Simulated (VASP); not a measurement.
# Settings for LuBi: energy along a vibration (SMASS = -2)

LuBi, Fm-3m (no. 225), atoms displaced along the mode, 2 atoms in the cell. LDA, energy along a line of displacements; PAW potentials Bi_d, Lu (PBE set). VASP 6.6.1.

Wanted: harmonic frequency within 1 %.

Space group without the displacement: Fm-3m (no. 225); Mode: optical mode at Gamma along [111]; Step along the mode (Å): 0.02.

POSCAR:
```
LuBi
1.0
    0.0000000000      3.1019669897      3.1019669897
    3.1019669897      0.0000000000      3.1019669897
    3.1019669897      3.1019669897      0.0000000000
Bi Lu
1 1
Direct
   -0.0033927069     -0.0033927069     -0.0033927069
    0.5040522501      0.5040522501      0.5040522501

    0.0052620323   0.0052620323   0.0052620323
   -0.0062849730  -0.0062849730  -0.0062849730
```

The series start from k mesh: 6 × 6 × 6; Cutoff (eV): 340; Step along the mode (Å): 0.02; Smearing width (eV): 0.15. Each series keeps the choices made before it, and each single choice may use up half of a tolerance.

## k mesh

| k mesh | Harmonic frequency (THz) | Time (s) |
|---|---|---|
| 2 × 2 × 2 | 4.588 | 35 |
| 3 × 3 × 3 | 3.074 | 42 |
| 4 × 4 × 4 | 3.195 | 101 |
| 6 × 6 × 6 | 3.163 | 257 |
| 7 × 7 × 7 | 3.209 | 418 |
| 8 × 8 × 8 | 3.22 | 607 |
| 11 × 11 × 11 (reference) | 3.284 | 1145 |

Chosen: 11 × 11 × 11; the next looser run is off by more than half of the tolerance, so convergence isn't shown beyond this value.

## Cutoff (eV)

| Cutoff (eV) | Harmonic frequency (THz) | Time (s) |
|---|---|---|
| 180 | 3.466 | 358 |
| 220 | 3.271 | 453 |
| 260 | 3.271 | 482 |
| 300 | 3.287 | 1179 |
| 340 | 3.284 | 1145 |
| 390 (reference) | 3.284 | 1321 |

Chosen: 220, the loosest value from which every tighter one stays within half of the tolerance.

## All choices together

| Input | Harmonic frequency (THz) | Time (s) |
|---|---|---|
| defaults on a coarse mesh (naive) | 3.037 | 7.4 |
| chosen settings | 3.271 | 453 |
| reference settings throughout | 3.284 | 1321 |

The chosen settings stay within the tolerance of the reference run, but the reference itself isn't shown to be converged in: k mesh, Smearing width (eV).

## The input

INCAR:
```
SYSTEM = LuBi
  GGA = CA
  PREC = Accurate
  ENCUT = 220
  EDIFF = 1E-7
  ALGO = Normal
  LREAL = .FALSE.
  LASPH = .TRUE.
  ISMEAR = 1
  SIGMA = 0.15
  ISYM = 0
  LWAVE = .FALSE.
  LCHARG = .FALSE.
  IBRION = 0
  SMASS = -2
  POTIM = 1
  NSW = 9
  NELMIN = 4
  IWAVPR = 11
  KPAR = 2
```

KPOINTS:
```
Automatic mesh
0
Gamma
  11 11 11
  0 0 0
```

Commands:
```
cat potpaw_PBE.64/Bi_d/POTCAR potpaw_PBE.64/Lu/POTCAR > POTCAR
mpirun -np 2 vasp_std > vasp.out
```

The chosen input took VASP 6.6.1 453 s on 2 cores (Intel Xeon Platinum 8375C @ 2.90GHz (Ice Lake)), a shared host.

## An input that fails: POTIM multiplies the typed steps tenfold

It runs to its end, but against the unchanged starting input it is off by 729 % in the harmonic frequency.

Changes against the starting input:
```
- POTIM = 1
+ POTIM = 10
```
